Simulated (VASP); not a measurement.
# SBr: vacancies and antisites compared, part 10 of 23

Wanted: a map of the native defects of SBr, all in one supercell and at one level. The start is a cell from a database of measured crystal structures.

VASP 6.6.1, plane waves and PAW; the level of theory is named at each step.

So far. Step 10 (Going on with the relaxation, 31 atoms, charge -1 …): The 1 first neighbours (S) lie 2.29 Å from the site in the perfect crystal and 2.09 Å on average after the relaxation (-8.6 %).

### Step 11. The defect cell, 31 atoms, defect Br vacancy (run 2)

This step: PBEsol, spin-polarised, with small moments to start from; plane waves and PAW (Br, S) (VASP 6.6.1).

This cell carries charge -2, set by NELECT and balanced by a uniform background.

File INCAR:

```
SYSTEM = S16Br15
PREC = Normal
ENCUT = 300
EDIFF = 1E-05
NELM = 120
ISMEAR = 0
SIGMA = 0.05
LREAL = Auto
ALGO = Fast
GGA = PS
NELECT = 203
ISPIN = 2
MAGMOM = 0 0 0 0 0 0 0 0 0.6 0.6 0 0 0 0 0 0.6 0 0 0 0.6 0 0 0 0 0 0 0 0 0 0 0
LORBIT = 11
LWAVE = True
LCHARG = .FALSE.
NCORE = 8
IBRION = 2
NSW = 50
ISIF = 2
EDIFFG = -0.03
POTIM = 0.4
MAXMIX = 40
ISYM = 0
```

File POSCAR:

```
S16Br15
1.0
   13.7953304268      0.0000000000      0.0000000000
    0.0000000000      6.5588455060      4.9647445428
    0.0000000000     -6.5588455060      4.9647445428
Br S
15 16
Direct
    0.6661571000      0.2175485900      0.7768801000
    0.6661571000      0.7175485900      0.2768801000
    0.6661571000      0.7175485900      0.7768801000
    0.3338429000      0.2768801000      0.2175485900
    0.3338429000      0.2768801000      0.7175485900
    0.3338429000      0.7768801000      0.2175485900
    0.3338429000      0.7768801000      0.7175485900
    0.8338429000      0.4675485900      0.0268801000
    0.8338429000      0.4675485900      0.5268801000
    0.8338429000      0.9675485900      0.0268801000
    0.8338429000      0.9675485900      0.5268801000
    0.1661571000      0.0268801000      0.4675485900
    0.1661571000      0.0268801000      0.9675485900
    0.1661571000      0.5268801000      0.4675485900
    0.1661571000      0.5268801000      0.9675485900
    0.5480873800      0.3504821800      0.4625916400
    0.5459795500      0.3470183800      0.9580529300
    0.5459795500      0.8470183800      0.4580529300
    0.5459795500      0.8470183800      0.9580529300
    0.4540204500      0.4580529300      0.3470183800
    0.4540204500      0.4580529300      0.8470183800
    0.4540204500      0.9580529300      0.3470183800
    0.4540204500      0.9580529300      0.8470183800
    0.9540204500      0.0970183800      0.2080529300
    0.9540204500      0.0970183800      0.7080529300
    0.9540204500      0.5970183800      0.2080529300
    0.9540204500      0.5970183800      0.7080529300
    0.0459795500      0.2080529300      0.0970183800
    0.0459795500      0.2080529300      0.5970183800
    0.0459795500      0.7080529300      0.0970183800
    0.0459795500      0.7080529300      0.5970183800
```

File KPOINTS:

```
Automatic mesh
0
Gamma
1 2 2
0 0 0
```

The projector-augmented-wave data sets are Br and S (PBE family, release 64).

The run is started by

```sh
mpirun -np 8 vasp_std
```

Log:

```text
[... set-up lines as in an earlier step ...]
 entering main loop
       N       E                     dE             d eps       ncg     rms          rms(c)
DAV:   1     0.113221963446E+04    0.11322E+04   -0.63109E+04  1952   0.910E+02
DAV:   2     0.113276013788E+02   -0.11209E+04   -0.10938E+04  2540   0.216E+02
DAV:   3    -0.926408218515E+02   -0.10397E+03   -0.10219E+03  2176   0.745E+01
DAV:   4    -0.952704638007E+02   -0.26296E+01   -0.25928E+01  2456   0.127E+01
DAV:   5    -0.953357148184E+02   -0.65251E-01   -0.65042E-01  2592   0.192E+00BRMIX: very serious problems
 the old and the new charge density differ
 old charge density:   201.00000 new  203.00008
    0.516E+01
RMM:   6    -0.932843831431E+02    0.20513E+01   -0.28539E+00  1952   0.315E+00    0.307E+01
RMM:   7    -0.931495718889E+02    0.13481E+00   -0.31568E+00  1978   0.388E+00    0.593E+00
RMM:   8    -0.931495300611E+02    0.41828E-04   -0.69412E-01  1959   0.205E+00    0.175E+00
RMM:   9    -0.930615241080E+02    0.88006E-01   -0.12485E-01  2046   0.898E-01    0.952E-01
[...]
RMM:  18    -0.930446875609E+02   -0.23338E-04   -0.26299E-05  1212   0.119E-02    0.136E-02
RMM:  19    -0.930447023991E+02   -0.14838E-04   -0.23594E-05  1191   0.111E-02    0.853E-03
RMM:  20    -0.930447089851E+02   -0.65860E-05   -0.16423E-05  1148   0.933E-03
   1 F= -.93044709E+02 E0= -.93033874E+02  d E =-.930447E+02  mag=     0.0092
[... from here on, the cycles between the ionic steps are left out ...]
   2 F= -.93218467E+02 E0= -.93207398E+02  d E =-.173758E+00  mag=    -0.0024
   5 F= -.93289652E+02 E0= -.93278823E+02  d E =-.225348E-01  mag=     0.0260
   9 F= -.93398085E+02 E0= -.93394561E+02  d E =-.108433E+00  mag=    -0.0001
  13 F= -.93526313E+02 E0= -.93526222E+02  d E =-.871183E-01  mag=    -0.0011
  17 F= -.93619793E+02 E0= -.93619741E+02  d E =-.252590E-01  mag=     0.0041
  21 F= -.93684764E+02 E0= -.93684610E+02  d E =-.192136E-01  mag=    -0.0015
  25 F= -.93733138E+02 E0= -.93733072E+02  d E =-.133447E-01  mag=    -0.0008
  29 F= -.93759864E+02 E0= -.93759780E+02  d E =-.695585E-02  mag=     0.0011
  33 F= -.93791115E+02 E0= -.93790985E+02  d E =-.105066E-01  mag=     0.0001
  37 F= -.93802390E+02 E0= -.93802298E+02  d E =-.105325E-01  mag=    -0.0001
  41 F= -.93808988E+02 E0= -.93808928E+02  d E =-.430666E-02  mag=    -0.0000
  45 F= -.93815822E+02 E0= -.93815755E+02  d E =-.217105E-02  mag=    -0.0002
  49 F= -.93821509E+02 E0= -.93821404E+02  d E =-.428544E-02  mag=     0.0001
  50 F= -.93822705E+02 E0= -.93822595E+02  d E =-.119602E-02  mag=     0.0001
 trial-energy change:   -0.001196  1 .order   -0.001054   -0.001269   -0.000839
 step:   0.9872(harm=  1.9529)  dis= 0.00774  next Energy=   -93.822929 (dE=-0.142E-02)
 writing wavefunctions
```

Wall time 6.2 min (8 MPI ranks of Intel Xeon 6975P-C (Granite Rapids), shared host); peak memory 1.3 GiB.

Parts of OUTCAR (step 11):

```text
 ion  position               nearest neighbor table
   1  0.666  0.218  0.777-  17 2.29
   2  0.666  0.718  0.277-  18 2.29
   3  0.666  0.718  0.777-  19 2.29
   4  0.334  0.277  0.218-  20 2.29
   5  0.334  0.277  0.718-  21 2.29
   6  0.334  0.777  0.218-  22 2.29
   7  0.334  0.777  0.718-  23 2.29
   8  0.834  0.468  0.027-  26 2.29
   9  0.834  0.468  0.527-  27 2.29
  10  0.834  0.968  0.027-  24 2.29
  11  0.834  0.968  0.527-  25 2.29
  12  0.166  0.027  0.468-  29 2.29
  13  0.166  0.027  0.968-  28 2.29
  14  0.166  0.527  0.468-  31 2.29
  15  0.166  0.527  0.968-  30 2.29
[...]
30  0.046  0.708  0.097-  26 1.93  15 2.29
  31  0.046  0.708  0.597-  27 1.93  14 2.29

 spin component 1
 k-point     1 :       0.0000    0.0000    0.0000
  band No.  band energies     occupation
    ...
     98       0.6310      1.00000
     99       0.7224      1.00000
    100       0.8754      1.00000
    101       1.3856      1.00000
    102       2.0641      0.99996
    103       2.4886      0.00000
    104       2.5862      0.00000
    105       2.6550      0.00000
    106       2.6710      0.00000
    107       2.7352      0.00000
    ...

 k-point     2 :       0.0000    0.5000    0.0000
  band No.  band energies     occupation
    ...
     98       0.6813      1.00000
     99       0.7732      1.00000
    100       0.8731      1.00000
    101       1.4273      1.00000
    102       2.1019      0.99814
    103       2.5766      0.00000
    104       2.6440      0.00000
    105       2.8238      0.00000
    106       2.8923      0.00000
    107       2.9675      0.00000
    ...

  Total       14.0366726     12.1149395     12.5843125      0.0289404      0.3577508      0.1306552
  in kB       25.0315845     21.6045598     22.4415921      0.0516094      0.6379766      0.2329973
  external PRESSURE =      23.0259121 kB  Pullay stress =       0.0000000 kB

 POSITION                                       TOTAL-FORCE (eV/Angst)
 -----------------------------------------------------------------------------------
      9.15977     -3.61965      4.91414        -0.016586      0.011570      0.023090
      9.20043      2.98358      4.93199         0.012307      0.000518      0.002272
      9.20250     -0.42277      7.21746        -0.007072      0.003336     -0.009807
      4.47808      0.25794      2.49680        -0.022464     -0.004699     -0.003004
      4.66604     -3.09255      5.14239        -0.007552      0.007915      0.008051
      4.62230      3.80072      5.29447        -0.015247      0.005122     -0.004517
      4.67500      0.37943      7.43537         0.019748     -0.011491      0.005451
     11.37330      2.81697      2.42481        -0.023998      0.007304     -0.040717
     11.07847     -0.33211      4.91721        -0.012142      0.017392     -0.010613
     11.47886      6.16187      4.86330        -0.005169      0.000581     -0.011443
     11.57531      2.92134      7.21565        -0.002490      0.002658     -0.006241
      2.29534     -2.76763      2.51183        -0.016947      0.008855      0.019846
      2.16174     -6.13073      4.83642         0.000037     -0.001635     -0.008781
      2.38974      0.34454      4.97170        -0.020290      0.004200      0.016775
[...]
-----------------------------------------------------------------------------------
    total drift:                                0.019329      0.014452     -0.020134

  FREE ENERGIE OF THE ION-ELECTRON SYSTEM (eV)
  ---------------------------------------------------
  free  energy   TOTEN  =       -93.8227046942 eV

  energy  without entropy=      -93.8224852645  energy(sigma->0) =      -93.82259498

 magnetization (x)
# of ion       s       p       d       tot
------------------------------------------
    1       -0.000  -0.000  -0.000  -0.000
    2       -0.000  -0.000   0.000  -0.000
    3       -0.000  -0.000   0.000  -0.000
    4       -0.000  -0.000   0.000  -0.000
    5       -0.000  -0.000   0.000  -0.000
    6       -0.000  -0.000   0.000  -0.000
    7       -0.000  -0.000   0.000  -0.000
    8        0.000   0.000  -0.000   0.000
    9        0.000  -0.000  -0.000  -0.000
   10       -0.000   0.000  -0.000   0.000
   11        0.000   0.000  -0.000   0.000
   12       -0.000   0.000  -0.000   0.000
   13       -0.000   0.000   0.000   0.000
[...]
--------------------------------------------------
tot         -0.000  -0.000   0.000  -0.000

[... 4 parts as in an earlier step ...]

[... 10 further parts left out ...]
[key lines of the parts left out:]
E-fermi :   2.2045
```

Relaxation path (22 of 50):

| step | energy less that of the first step (eV) | largest force (eV/Å) |
| --- | --- | --- |
| 1 | 0.0000 | 0.9815 |
| 3 | -0.2224 | 0.6487 |
| 6 | -0.2721 | 0.3281 |
| 8 | -0.2998 | 0.7192 |
| 10 | -0.3754 | 0.3507 |
| 13 | -0.4816 | 0.3709 |
| 15 | -0.5152 | 0.3005 |
| 17 | -0.5751 | 0.2901 |
| 20 | -0.6208 | 0.4966 |
| 22 | -0.6418 | 0.4514 |
| 24 | -0.6751 | 0.2222 |
| 27 | -0.7009 | 0.2475 |
| 29 | -0.7152 | 0.1465 |
| 31 | -0.7359 | 0.2798 |
| 34 | -0.7433 | 0.3612 |
| 36 | -0.7506 | 0.1328 |
| 38 | -0.7574 | 0.2804 |
| 41 | -0.7643 | 0.1398 |
| 43 | -0.7689 | 0.0998 |
| 45 | -0.7711 | 0.0775 |
| 48 | -0.7765 | 0.0766 |
| 50 | -0.7780 | 0.0723 |

The atoms that moved most (Å):

| atom | dx | dy | dz | length |
| --- | --- | --- | --- | --- |
| S22 | 0.258 | 0.418 | 0.235 | 0.545 |
| S20 | 0.242 | 0.091 | -0.448 | 0.518 |
| S21 | 0.018 | -0.384 | 0.298 | 0.487 |
| S17 | -0.009 | -0.429 | 0.184 | 0.467 |
| S18 | 0.167 | 0.337 | 0.212 | 0.432 |
| Br9 | -0.425 | 0.057 | -0.020 | 0.429 |
| Br6 | 0.017 | 0.132 | 0.357 | 0.381 |
| S16 | 0.040 | -0.040 | -0.303 | 0.308 |

The relaxed structure:

```xyz
31
Lattice="13.7953 0.0000 0.0000 0.0000 6.5588 4.9647 0.0000 -6.5588 4.9647" Properties=species:S:1:pos:R:3 pbc="T T T"
Br    9.1598   -3.6196    4.9141
Br    9.2004    2.9836    4.9320
Br    9.2025   -0.4228    7.2175
Br    4.4781    0.2579    2.4968
Br    4.6660   -3.0925    5.1424
Br    4.6223    3.8007    5.2945
Br    4.6750    0.3794    7.4354
Br   11.3733    2.8170    2.4248
Br   11.0785   -0.3321    4.9172
Br   11.4789    6.1619    4.8633
Br   11.5753    2.9213    7.2157
Br    2.2953   -2.7676    2.5118
Br    2.1617   -6.1307    4.8364
Br    2.3897    0.3445    4.9717
Br    2.2834   -2.9896    7.4049
S     7.6010   -0.7757    3.7341
S     7.5230   -4.4365    6.6631
S     7.6992    2.8886    6.6914
S     7.6362   -0.7148    8.9040
S     6.5058    0.8190    3.5486
S     6.2811   -2.9354    6.7776
S     6.5215    4.4260    6.7148
S     6.3749    0.7601    8.9402
S    13.0797   -0.6733    1.4999
S    13.0743   -3.8713    3.9559
S    13.1535    2.3699    3.9985
S    13.2235   -0.7839    6.5480
S     0.5372    0.8011    1.4599
S     0.5330   -2.3947    3.9869
S     0.5948    3.8554    3.9871
S     0.5855    0.7364    6.4005
```

The run used up its steps with a largest force of 0.07 eV/Å at its last finished step, so it is continued.

(Part 10 of 23 ends here.)

[Lines on the potential files, build, host, timing and source positions are cut from VASP's logs without a mark.]

[Logs are printed without paths, hosts, clocks, repeated set-up lines and the standing remarks that a program may print on its own settings, such as how far it seeks lower states.]

[Hosts, paths, dates, database ids (printed as entryN), source tags and the programs' standing remarks are cut or masked in the printed files.]

[In band tables of VASP the shares of atoms and orbitals are scaled to a sum of 1 inside the atoms' spheres.]

[Runs that stopped without an error message from VASP are left out.]
